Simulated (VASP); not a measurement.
# Si (P6_3/mmc) in VASP: further runs

Runs on Si. Level: LDA. Tasks: dielectric tensor, equation of state.

Everything below comes from runs of VASP 6.6.1. Logs are shortened: lines on timing, memory, paths and dates and some standing lists are left out, and cuts for length are marked.

### Step 1. The crystal as given

Symmetry: P6_3/mmc, No. 194, hexagonal system. The conventional cell has a = 3.831 Å, b = 3.831 Å, c = 6.333 Å, α = 90.00°, β = 90.00°, γ = 120.00°. Around Si (site symmetry 3m) lie 4 Si at 2.35 to 2.37 Å.

This isn't the form of Si at room conditions, which is diamond.

### Step 2. Dielectric tensor, LDA

The input, INCAR:

```
SYSTEM = Si
ALGO = Normal ; EDIFF = 1E-8
ENCUT = 520 ; GGA = CA
ISIF = 2 ; ISMEAR = 0
KPAR = 4 ; LASPH = .TRUE.
LCHARG = .FALSE. ; LEPSILON = .TRUE.
LREAL = .FALSE. ; LWAVE = .FALSE.
NELM = 100 ; PREC = Accurate
SIGMA = 0.02
```

The input, KPOINTS:

```
k-points
0
G
  8 8 4
  0 0 0
```

The input, POSCAR:

```
Si
1.0
    3.8313174605      0.0000000000      0.0000000000
   -1.9156587303      3.3180182508      0.0000000000
    0.0000000000      0.0000000000      6.3326220002
Si
4
Direct
    0.6666666667      0.3333333333      0.9369905000
    0.3333333333      0.6666666667      0.4369905000
    0.6666666667      0.3333333333      0.5630095000
    0.3333333333      0.6666666667      0.0630095000
```

Potentials or basis: VASP PAW LDA potentials, release 64 (Si).

Started as:

```
> cat potpaw_LDA.64/Si/POTCAR > POTCAR
> mpirun -np 4 vasp_std > vasp.out
```

OUTCAR:

```text
SYSTEM = Si
   EDIFF = 1E-8
   ENCUT = 520
   GGA = CA
   ISIF = 2
   ISMEAR = 0
   LASPH = .TRUE.
   LEPSILON = .TRUE.
   LREAL = .FALSE.
   NELM = 100
   PREC = Accurate

 ion  position               nearest neighbor table
   1  0.667  0.333  0.937-   4 2.35   4 2.35   4 2.35   3 2.37
   2  0.333  0.667  0.437-   3 2.35   3 2.35   3 2.35   4 2.37
   3  0.667  0.333  0.563-   2 2.35   2 2.35   2 2.35   1 2.37
   4  0.333  0.667  0.063-   1 2.35   1 2.35   1 2.35   2 2.37

  LATTYP: Found a hexagonal cell.
 ALAT       =     3.8313174605
 C/A-ratio  =     1.6528575524

  Lattice vectors:

 A1 = (   3.8313174605,   0.0000000000,   0.0000000000)
 A2 = (  -1.9156587303,   3.3180182508,   0.0000000000)
 A3 = (   0.0000000000,   0.0000000000,   6.3326220002)

Analysis of symmetry for initial positions (statically):
=====================================================================
 Subroutine PRICEL returns:
 Original cell was already a primitive cell.

 Routine SETGRP: Setting up the symmetry group for a
 hexagonal supercell.

 Subroutine GETGRP returns: Found 24 space group operations
 (whereof 12 operations were pure point group operations)
 out of a pool of 24 trial point group operations.

The static configuration has the point symmetry D_3d.
 The point group associated with its full space group is D_6h.

Analysis of symmetry for dynamics (positions and initial velocities):
=====================================================================
 Subroutine PRICEL returns:
 Original cell was already a primitive cell.

 Routine SETGRP: Setting up the symmetry group for a
 hexagonal supercell.

 Subroutine GETGRP returns: Found 24 space group operations
 (whereof 12 operations were pure point group operations)
 out of a pool of 24 trial point group operations.

The dynamic configuration has the point symmetry D_3d.
 The point group associated with its full space group is D_6h.

 Subroutine INISYM returns: Found 24 space group operations
 (whereof 12 operations are pure point group operations),
 and found     1 'primitive' translations
[... 529 lines left out ...]
      1.91566      1.10601      5.93361         0.000000      0.000000      0.015688
     -0.00000      2.21201      2.76730        -0.000000      0.000000      0.015688
      1.91566      1.10601      3.56533         0.000000      0.000000     -0.015688
     -0.00000      2.21201      0.39902        -0.000000      0.000000     -0.015688
 -----------------------------------------------------------------------------------
    total drift:                                0.000000     -0.000000      0.000000

  FREE ENERGIE OF THE ION-ELECTRON SYSTEM (eV)
  ---------------------------------------------------
  free  energy   TOTEN  =       -23.7860058982 eV

  energy  without entropy=      -23.7860058982  energy(sigma->0) =      -23.78600590

 HEAD OF MICROSCOPIC STATIC DIELECTRIC TENSOR (INDEPENDENT PARTICLE, excluding Hartree and local field effects)
 ------------------------------------------------------
          15.069273    -0.000000     0.000000
          -0.000000    15.069273     0.000000
           0.000000    -0.000000    14.560487
 ------------------------------------------------------

 Free energy of the ion-electron system (eV)
  ---------------------------------------------------
  ---------------------------------------------------
  free energy    TOTEN  =        -3.10051449 eV

  energy without entropy =       -3.10051449

------------------------ aborting loop because EDIFF is reached ----------------------------------------

--------------------------------------- Ionic step        2  -------------------------------------------

------------------------ aborting loop because EDIFF is reached ----------------------------------------

--------------------------------------- Ionic step        3  -------------------------------------------

 Free energy of the ion-electron system (eV)
  ---------------------------------------------------
  ---------------------------------------------------
  free energy    TOTEN  =        -3.00585300 eV

  energy without entropy =       -3.00585300

------------------------ aborting loop because EDIFF is reached ----------------------------------------

 PIEZOELECTRIC TENSOR FIELD DIRECTION 3  (e Angst)
 -----------------------------------------------------------------------------
    -0.01298  0.00000 -0.00000           (  0.00000 -0.00000 -0.00000)
     0.00000 -0.01298 -0.00000           ( -0.00000  0.00000  0.00000)
    -0.00000  0.00000  0.02588           ( -0.00000  0.00000  0.00001)

 PIEZOELECTRIC TENSOR FIELD DIRECTION 3  (C/m^2)
 -----------------------------------------------------------------------------
    -0.00258  0.00000 -0.00000
     0.00000 -0.00258 -0.00000
    -0.00000  0.00000  0.00515

 MACROSCOPIC STATIC DIELECTRIC TENSOR (including local field effects in DFT)
 ------------------------------------------------------
          14.182262    -0.000000     0.000000
          -0.000000    14.182262     0.000000
           0.000000     0.000000    13.765055
 ------------------------------------------------------

 PIEZOELECTRIC TENSOR (including local field effects)  for field in x, y, z        (e  Angst)
          XX          YY          ZZ          XY          YZ          ZX
  --------------------------------------------------------------------------------
  x     0.00000     0.00000     0.00000     0.00000     0.00000     0.00000
  y     0.00000     0.00000     0.00000     0.00000     0.00000     0.00000
  z     0.00000     0.00000     0.00000     0.00000     0.00000     0.00000

 PIEZOELECTRIC TENSOR (including local field effects)  for field in x, y, z        (C/m^2)
          XX          YY          ZZ          XY          YZ          ZX
  --------------------------------------------------------------------------------
  x     0.00000     0.00000     0.00000     0.00000     0.00000     0.00000
  y     0.00000     0.00000     0.00000     0.00000     0.00000     0.00000
  z     0.00000     0.00000     0.00000     0.00000     0.00000     0.00000

 BORN EFFECTIVE CHARGES (including local field effects) (in |e|, cummulative output)
 ---------------------------------------------------------------------------------
 ion    1
    1    -0.00000    -0.00000    -0.00000
    2     0.00000    -0.00000     0.00000
    3    -0.00000     0.00000     0.00000
 ion    2
    1    -0.00000     0.00000     0.00000
    2     0.00000    -0.00000    -0.00000
    3     0.00000     0.00000     0.00000
 ion    3
    1    -0.00000    -0.00000     0.00000
    2     0.00000    -0.00000     0.00000
    3     0.00000     0.00000     0.00000
 ion    4
    1    -0.00000     0.00000    -0.00000
    2     0.00000    -0.00000     0.00000
    3    -0.00000     0.00000     0.00000
```

OSZICAR:

```text
N       E                     dE             d eps       ncg     rms          rms(c)
DAV:   1     0.321171412437E+02    0.32117E+02   -0.61268E+03   720   0.109E+03
[... 12 lines left out ...]
RMM:   6    -0.300537955109E+01   -0.11182E-02   -0.15113E-04  1231   0.702E-02    0.173E-02
RMM:   7    -0.300562530188E+01   -0.24575E-03   -0.12122E-05  1249   0.177E-02    0.440E-03
RMM:   8    -0.300588230669E+01   -0.25700E-03   -0.24933E-06  1217   0.772E-03    0.108E-03
RMM:   9    -0.300584323911E+01    0.39068E-04    0.36243E-07  1272   0.199E-03    0.301E-04
RMM:  10    -0.300585352253E+01   -0.10283E-04    0.70515E-07  1275   0.479E-04    0.964E-05
RMM:  11    -0.300585333427E+01    0.18826E-06    0.85684E-07  1243   0.232E-04    0.306E-05
RMM:  12    -0.300585306741E+01    0.26686E-06    0.12080E-07   688   0.120E-04    0.117E-05
RMM:  13    -0.300585299661E+01    0.70797E-07    0.89701E-08   508   0.110E-04    0.185E-06
```

It took 2.1 min on 4 MPI ranks of AMD EPYC 7R43 (Zen 3), shared host; peak memory 0.25 GiB.

What came out:

```yaml
Band_gap_on_the_k_mesh: 0.31 eV, indirect (least direct gap 0.93 eV)
Electronic_dielectric_tensor_diagonal: 14.18, 14.18, 13.77
Born_charges_mean_of_the_diagonal: Si +0.00 e
```

Levels at points of the mesh, in eV from the valence-band top:
```
           k point  band 6  band 7  band 8  band 9  band 10  band 11
(0.00, 0.00, 0.00)   -0.35    0.00    0.00    0.93     1.96     1.96
(0.50, 0.00, 0.00)   -3.05   -3.02   -1.43    0.31     2.26     2.89
(0.00, 0.00, 0.50)   -0.92   -0.92   -0.92    1.71     1.71     2.94
(0.50, 0.00, 0.50)   -2.46   -2.42   -2.42    0.81     0.81     1.59
```

Electronic dielectric tensor:
```
14.18  0.00  0.00
 0.00 14.18  0.00
 0.00  0.00 13.77
```

Born effective charge tensors (e):
atom 1, Si
```
0.00 0.00 0.00
0.00 0.00 0.00
0.00 0.00 0.00
```
atom 2, Si
```
0.00 0.00 0.00
0.00 0.00 0.00
0.00 0.00 0.00
```
atom 3, Si
```
0.00 0.00 0.00
0.00 0.00 0.00
0.00 0.00 0.00
```
atom 4, Si
```
0.00 0.00 0.00
0.00 0.00 0.00
0.00 0.00 0.00
```

Caveat: the gap is small at this level, which inflates the dielectric constant. LDA gaps usually lie below the measured ones, often by a third to a half.

(Part 1 of 2 ends here.)
